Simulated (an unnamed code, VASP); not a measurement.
# ZrO2 in two plane-wave programs, part 2 of 2

Aim: how closely do two programs agree when they are given the same cell, functional and k mesh? The cell is taken from a series of runs on this material, whose earlier steps may have relaxed, scaled, displaced or heated it; both programs get it as it stands.

VASP 6.6.1 and the unnamed code.

So far: Set-up; the unnamed code: relaxation of cell and atoms, r2SCAN with rVV10.

### Step 3. VASP: relaxation of cell and atoms, r2SCAN with rVV10

Level of this step: r2SCAN with rVV10; plane waves and PAW (Zr_sv, O) (VASP).

The same cell, functional, mesh and smearing now go to VASP, with its own data sets.

Lines of VASP's logs that name or quote its potential files are left out.

INCAR reads:

```
SYSTEM = ZrO2
PREC = Accurate
ENCUT = 660
EDIFF = 1E-07
NELM = 120
ISMEAR = 0
SIGMA = 0.02
LREAL = .FALSE.
ALGO = Normal
METAGGA = R2SCAN
LUSE_VDW = .TRUE.
IVDW_NL = 2
BPARAM = 11.95
CPARAM = 0.0093
LASPH = .TRUE.
NBANDS = 30
LORBIT = 11
LWAVE = .FALSE.
LCHARG = .FALSE.
ISIF = 3
IBRION = 2
NSW = 80
EDIFFG = -0.005
GGA_COMPAT = .FALSE.
NELMIN = 4
EFERMI = MIDGAP
LMIXTAU = .TRUE.
KPAR = 2
```

POSCAR reads:

```
ZrO2
1.0
    3.5961000000      0.0000000000      0.0000000000
    0.0000000000      3.5961000000      0.0000000000
    0.0000000000      0.0000000000      5.1770000000
Zr O
2 4
Direct
    0.0000000000      0.0000000000      0.0000000000
    0.5000000000      0.5000000000      0.5000000000
    0.0000000000      0.5000000000      0.2030000000
    0.0000000000      0.5000000000      0.7030000000
    0.5000000000      0.0000000000      0.2970000000
    0.5000000000      0.0000000000      0.7970000000
```

KPOINTS reads:

```
Automatic mesh
0
Gamma
6 6 4
0 0 0
```

PAW data sets: Zr_sv and O (PBE family, release 64).

Run with:

```console
$ mpirun -np 2 vasp_std
```

Numbers of over 12 decimals in the logs are rounded to 6 here.

Output:

```text
[banner, memory and clock lines left out]
running    2 mpi-ranks, on    1 nodes
 distrk:  each k-point on    1 cores,    2 groups
 distr:  one band on    1 cores,    1 groups

 POSCAR found type information on POSCAR ZrO
 POSCAR found :  2 types and       6 ions
|                                                                             |
|               ----> ADVICE to this user running VASP <----                  |
|                                                                             |
|     You have switched on vdW-DFT.                                           |
|     This routine was written and supplied by Jiri Klimes. We recommend      |
|     that you carefully read and cite the following publications:            |
|       J. Klimes, D.R. Bowler, A. Michelides                                 |
|          J. Phys.: Cond Matt. 22 022201 (2010)                              |
|       J. Klimes, D.R. Bowler, A. Michelides                                 |
|          Phys. Rev. B. 83, 195131 (2011)                                    |
|     and references therein.                                                 |
|                                                                             |

|                                                                             |
|               ----> ADVICE to this user running VASP <----                  |
|                                                                             |
|     You enforced a specific xc type in the INCAR file but a different       |
|     [... a line on the potential file left out ...]
|     I HOPE YOU KNOW WHAT YOU ARE DOING!                                     |
|                                                                             |

 LDA part: xc-table for (None), standard interpolation
 POSCAR, INCAR and KPOINTS ok, starting setup
 FFT: planning ... GRIDC
 FFT: planning ... GRID_SOFT
 FFT: planning ... GRID
 WAVECAR not read
 entering main loop
       N       E                     dE             d eps       ncg     rms          rms(c)
Total rVV10 correction in eV:      0.9360633    48.0372925
Total rVV10 correction in eV:      0.9360633    48.0372925
DAV:   1     0.473565862460E+03    0.47357E+03   -0.32350E+04  1800   0.202E+03
DAV:   2    -0.837369044225E+02   -0.55730E+03   -0.53582E+03  2268   0.491E+02
DAV:   3    -0.119905348268E+03   -0.36168E+02   -0.35964E+02  2660   0.119E+02
DAV:   4    -0.122383284855E+03   -0.24779E+01   -0.24728E+01  2838   0.235E+01
DAV:   5    -0.122432464733E+03   -0.49180E-01   -0.49177E-01  2344   0.284E+00    0.378E+01
Total rVV10 correction in eV:      1.0134481    48.0372928
Total rVV10 correction in eV:      1.0134481    48.0372928
DAV:   6    -0.954216235350E+02    0.27011E+02   -0.41149E+01  2228   0.466E+01    0.138E+01
Total rVV10 correction in eV:      1.0247952    48.0372926
Total rVV10 correction in eV:      1.0247952    48.0372926
DAV:   7    -0.895685752972E+02    0.58530E+01   -0.32771E+00  2286   0.143E+01    0.461E+00
Total rVV10 correction in eV:      1.0439202    48.0372926
Total rVV10 correction in eV:      1.0439202    48.0372926
DAV:   8    -0.961579786067E+02   -0.65894E+01   -0.20886E+00  1896   0.113E+01    0.262E+00
Total rVV10 correction in eV:      1.0438881    48.0372926
Total rVV10 correction in eV:      1.0438881    48.0372926
DAV:   9    -0.907979835533E+02    0.53600E+01   -0.13075E+00  1852   0.939E+00    0.360E-01
Total rVV10 correction in eV:      1.0461593    48.0372926
Total rVV10 correction in eV:      1.0461593    48.0372926
DAV:  10    -0.906753831350E+02    0.12260E+00   -0.28054E-01  2402   0.396E+00    0.710E-01
Total rVV10 correction in eV:      1.0489939    48.0372926
Total rVV10 correction in eV:      1.0489939    48.0372926
DAV:  11    -0.905121818108E+02    0.16320E+00   -0.18656E-02  2404   0.119E+00    0.613E-01
Total rVV10 correction in eV:      1.0531072    48.0372926
Total rVV10 correction in eV:      1.0531072    48.0372926
DAV:  12    -0.907953671219E+02   -0.28319E+00   -0.10172E-01  1902   0.291E+00    0.121E-01
Total rVV10 correction in eV:      1.0540456    48.0372926
Total rVV10 correction in eV:      1.0540456    48.0372926
DAV:  13    -0.908289528666E+02   -0.33586E-01   -0.11988E-02  2244   0.950E-01    0.121E-01
Total rVV10 correction in eV:      1.0532607    48.0372926
Total rVV10 correction in eV:      1.0532607    48.0372926
DAV:  14    -0.908331209237E+02   -0.41681E-02   -0.21959E-03  2402   0.338E-01    0.685E-02
Total rVV10 correction in eV:      1.0546127    48.0372926
Total rVV10 correction in eV:      1.0546127    48.0372926
DAV:  15    -0.908363016784E+02   -0.31808E-02   -0.14282E-03  1926   0.328E-01    0.423E-02
[...]
Total rVV10 correction in eV:      1.0553989    48.0372929
Total rVV10 correction in eV:      1.0553989    48.0372929
DAV:   7    -0.908377044585E+02   -0.42340E-06   -0.65829E-07  1644   0.679E-03    0.419E-04
Total rVV10 correction in eV:      1.0553983    48.0372929
Total rVV10 correction in eV:      1.0553983    48.0372929
DAV:   8    -0.908377046896E+02   -0.23119E-06   -0.11585E-07  1098   0.278E-03    0.190E-04
Total rVV10 correction in eV:      1.0553975    48.0372929
Total rVV10 correction in eV:      1.0553975    48.0372929
DAV:   9    -0.908377046536E+02    0.36001E-07   -0.40194E-08   930   0.163E-03
Total rVV10 correction in eV:      1.0553987    48.0372929
Total rVV10 correction in eV:      1.0553987    48.0372929
Total rVV10 correction in eV:      1.0553978    48.0372929
Total rVV10 correction in eV:      1.0553978    48.0372929
   5 F= -.90837705E+02 E0= -.90837705E+02  d E =-.293068E-03
[...]
6 F= -.90837884E+02 E0= -.90837884E+02  d E =-.179631E-03
[...]
7 F= -.90838196E+02 E0= -.90838196E+02  d E =-.491734E-03
 curvature:  -2.23 expect dE=-0.876E-04 dE for cont linesearch -0.275E-04
 ZBRENT: extrapolating
 opt :   1.5228  next Energy=   -90.838227 (dE=-0.522E-03)
 bond charge predicted
       N       E                     dE             d eps       ncg     rms          rms(c)
Total rVV10 correction in eV:      1.0569059    48.0372929
Total rVV10 correction in eV:      1.0569059    48.0372929
DAV:   1    -0.908383201597E+02   -0.12380E-03   -0.85135E-02  1800   0.187E+00    0.923E-02
Total rVV10 correction in eV:      1.0572312    48.0372929
Total rVV10 correction in eV:      1.0572312    48.0372929
DAV:   2    -0.908382832542E+02    0.36905E-04   -0.17308E-03  2164   0.272E-01    0.383E-02
Total rVV10 correction in eV:      1.0573277    48.0372929
Total rVV10 correction in eV:      1.0573277    48.0372929
DAV:   3    -0.908382365469E+02    0.46707E-04   -0.97238E-05  2522   0.801E-02    0.190E-02
Total rVV10 correction in eV:      1.0573673    48.0372929
Total rVV10 correction in eV:      1.0573673    48.0372929
DAV:   4    -0.908382328407E+02    0.37061E-05   -0.32220E-05  2102   0.445E-02    0.171E-02
Total rVV10 correction in eV:      1.0573987    48.0372929
Total rVV10 correction in eV:      1.0573987    48.0372929
DAV:   5    -0.908382523345E+02   -0.19494E-04   -0.11052E-04  2040   0.971E-02    0.981E-03
Total rVV10 correction in eV:      1.0573801    48.0372929
Total rVV10 correction in eV:      1.0573801    48.0372929
DAV:   6    -0.908382252084E+02    0.27126E-04   -0.80360E-05  1808   0.826E-02    0.295E-03
Total rVV10 correction in eV:      1.0573818    48.0372929
Total rVV10 correction in eV:      1.0573818    48.0372929
DAV:   7    -0.908382241040E+02    0.11045E-05   -0.49966E-06  2356   0.172E-02    0.285E-03
Total rVV10 correction in eV:      1.0573817    48.0372929
Total rVV10 correction in eV:      1.0573817    48.0372929
DAV:   8    -0.908382240783E+02    0.25614E-07   -0.86773E-08  1200   0.186E-03
Total rVV10 correction in eV:      1.0573714    48.0372929
Total rVV10 correction in eV:      1.0573714    48.0372929
Total rVV10 correction in eV:      1.0573812    48.0372929
Total rVV10 correction in eV:      1.0573812    48.0372929
   8 F= -.90838224E+02 E0= -.90838224E+02  d E =-.519425E-03
 curvature:  -2.47 expect dE=-0.317E-06 dE for cont linesearch -0.290E-06
 trial: gam=-0.00992 g(F)=  0.942E-07 g(S)=  0.339E-07 ort = 0.162E-04 (trialstep = 0.536E+00)
 search vector abs. value=  0.271E-07
 reached required accuracy - stopping structural energy minimisation
```

Hardware: 2 MPI ranks of Intel Xeon Platinum 8259CL at 2.50GHz (Skylake/Cascade Lake), shared host.

OUTCAR, selected parts (step 3):

```text
ion  position               nearest neighbor table
   1  0.000  0.000  0.000-   3 2.08   6 2.08   3 2.08   6 2.08   5 2.37   4 2.37   5 2.37   4 2.37
                             2 3.63   2 3.63   2 3.63   2 3.63   2 3.63   2 3.63   2 3.63   2 3.63
   2  0.500  0.500  0.500-   4 2.08   5 2.08   5 2.08   4 2.08   3 2.37   6 2.37   3 2.37   6 2.37
                             1 3.63   1 3.63   1 3.63   1 3.63   1 3.63   1 3.63   1 3.63   1 3.63
   3  0.000  0.500  0.203-   1 2.08   1 2.08   2 2.37   2 2.37
   4  0.000  0.500  0.703-   2 2.08   2 2.08   1 2.37   1 2.37
   5  0.500  0.000  0.297-   2 2.08   2 2.08   1 2.37   1 2.37
   6  0.500  0.000  0.797-   1 2.08   1 2.08   2 2.37   2 2.37

  LATTYP: Found a simple tetragonal cell.
 ALAT       =     3.5961000000
 C/A-ratio  =     1.4396151386

 Subroutine GETGRP returns: Found 16 space group operations
 (whereof  8 operations were pure point group operations)

The static configuration has the point symmetry D_2d.
 The point group associated with its full space group is D_4h.

 Found     30 irreducible k-points:

   k-points           NKPTS =     30   k-points in BZ     NKDIM =     30   number of bands    NBANDS=     30

   dimension x,y,z NGX =    30 NGY =   30 NGZ =   48
   dimension x,y,z NGXF=    60 NGYF=   60 NGZF=   96

   ENCUT  =  660.0 eV  48.51 Ry    6.96 a.u.   7.53  7.53 10.84*2*pi/ulx,y,z

   NELECT =      48.0000    total number of electrons

 k-points in reciprocal lattice and weights: Automatic mesh
   0.00000000  0.00000000  0.00000000       0.007
   0.16666667  0.00000000  0.00000000       0.028
   0.33333333  0.00000000  0.00000000       0.028
   0.50000000  0.00000000  0.00000000       0.014
   0.16666667  0.16666667  0.00000000       0.028
   0.33333333  0.16666667  0.00000000       0.056
   0.50000000  0.16666667  0.00000000       0.028
   0.33333333  0.33333333  0.00000000       0.028
   0.50000000  0.33333333  0.00000000       0.028
[...]
0.50000000  0.33333333  0.50000000       0.028
   0.50000000  0.50000000  0.50000000       0.007

 average (electrostatic) potential at core
       1 -81.3315       2 -81.3315       3 -70.5937       4 -70.5937       5 -70.5937
       6 -70.5937

 E-fermi :   8.3360

 k-point     1 :       0.0000    0.0000    0.0000
  band No.  band energies     occupation
    ...
     20       4.7683      2.00000
     21       5.4576      2.00000
     22       5.9228      2.00000
     23       5.9528      2.00000
     24       5.9528      2.00000
     25      10.6311      0.00000
     26      11.1058      0.00000
     27      11.7918      0.00000
     28      11.8695      0.00000
     29      13.2706      0.00000
    ...

 k-point     2 :       0.1667    0.0000    0.0000
  band No.  band energies     occupation
    ...
     20       4.6481      2.00000
     21       5.3930      2.00000
     22       5.4745      2.00000
     23       5.8592      2.00000
     24       5.9853      2.00000
     25      11.0556      0.00000
     26      11.2516      0.00000
     27      11.6322      0.00000
     28      11.8967      0.00000
     29      13.4287      0.00000
    ...

 k-point     3 :       0.3333    0.0000    0.0000
  band No.  band energies     occupation
    ...
     20       4.1177      2.00000
     21       4.6107      2.00000
     22       5.2369      2.00000
     23       5.8197      2.00000
     24       6.0345      2.00000
     25      11.1687      0.00000
     26      11.2482      0.00000
     27      11.7002      0.00000
     28      11.9671      0.00000
     29      13.2885      0.00000
    ...

  Total        0.0011879      0.0011879      0.0011783      0.0000000      0.0000000      0.0000000
  in kB        0.0283353      0.0283353      0.0281064      0.0000000      0.0000000      0.0000000
  external PRESSURE =       0.0282590 kB  Pullay stress =       0.0000000 kB

  energy-cutoff  :      660.00
  volume of cell :       67.17
      direct lattice vectors                 reciprocal lattice vectors
     3.594871326  0.000000000 -0.000000000     0.278174073  0.000000000  0.000000000
     0.000000000  3.594871326  0.000000000     0.000000000  0.278174073  0.000000000
    -0.000000000  0.000000000  5.197649774     0.000000000  0.000000000  0.192394648

 POSITION                                       TOTAL-FORCE (eV/Angst)
 -----------------------------------------------------------------------------------
      3.59487      0.00000     -0.00000         0.000000      0.000000     -0.000000
      1.79744      1.79744      2.59882        -0.000000     -0.000000     -0.000000
      3.59487      1.79744      1.04286         0.000000      0.000000     -0.000699
      3.59487      1.79744      3.64168         0.000000      0.000000     -0.000699
      1.79744      3.59487      1.55597        -0.000000     -0.000000      0.000699
      1.79744      0.00000      4.15479        -0.000000     -0.000000      0.000699
 -----------------------------------------------------------------------------------
    total drift:                                0.000000     -0.000000      0.000000

  FREE ENERGIE OF THE ION-ELECTRON SYSTEM (eV)
  ---------------------------------------------------
  free  energy   TOTEN  =       -90.8382240783 eV

  energy  without entropy=      -90.8382240783  energy(sigma->0) =      -90.83822408

 reached required accuracy - stopping structural energy minimisation

 total charge
# of ion       s       p       d       tot
------------------------------------------
    1        2.171   6.051   1.312   9.533
    2        2.171   6.051   1.312   9.533
    3        1.566   3.566   0.000   5.132
    4        1.566   3.566   0.000   5.132
    5        1.566   3.566   0.000   5.132
    6        1.566   3.566   0.000   5.132
--------------------------------------------------
tot         10.607  26.365   2.623  39.595

[... 3 further parts left out ...]
```

CONTCAR:

```
ZrO2
   1.00000000000000
     3.5948713257563907    0.0000000000000000   -0.0000000000000000
     0.0000000000000000    3.5948713257563907    0.0000000000000000
    -0.0000000000000000    0.0000000000000000    5.1976497737475533
  Zr              O
     2     4
Direct
     1.0000000000000000    0.0000000000000000    0.0000000000000000
     0.5000000000000000    0.5000000000000000    0.5000000000000000
     1.0000000000000000    0.5000000000000000    0.2006404057706421
     1.0000000000000000    0.5000000000000000    0.7006404057706420
     0.5000000000000000    1.0000000000000000    0.2993595942293579
     0.5000000000000000    0.0000000000000000    0.7993595942293580
```

### Step 4. Differences

Known differences besides the potentials themselves: VASP keeps PBE cores, the unnamed code makes them for the functional; the cutoff is 500 eV in the unnamed code and 660 eV in VASP; the unnamed code adds a Pulay correction to the stress that steers its cell, VASP none. Total energies have different zeros and are not compared.

Both answers:

| quantity | unnamed code | VASP | difference |
| --- | --- | --- | --- |
| volume (Å³) | 67.20 | 67.17 | +0.04 % |
| edge a after relaxation, in the typed setting (Å) | 3.594 | 3.595 | -0.03 % |
| edge c after relaxation, in the typed setting (Å) | 5.203 | 5.198 | +0.10 % |

### Step 5. Outcome

| Item | Value |
| --- | --- |
| difference in edge c after relaxation, in the typed setting (relaxation of cell and atoms, r2SCAN with rVV10) | 0.098 % |

In words: The difference in edge c after relaxation, in the typed setting is 0.098 % (relaxation of cell and atoms, r2SCAN with rVV10), within the 1.2 % picked in this series as the mark of a large difference, as far as the stopping tolerances let one tell. How closely two codes agree says nothing of how well the functional describes the real material.

[Lines on the potential files, build, host, timing and source positions are cut from VASP's logs without a mark.]

[Logs are printed without paths, hosts, clocks, repeated set-up lines and the standing remarks that a program may print on its own settings, such as how far it seeks lower states.]

[Hosts, paths, dates, database ids (printed as entryN), source tags and the programs' standing remarks are cut or masked in the printed files.]

[VASP runs that did not converge can be left out without a line of their own.]
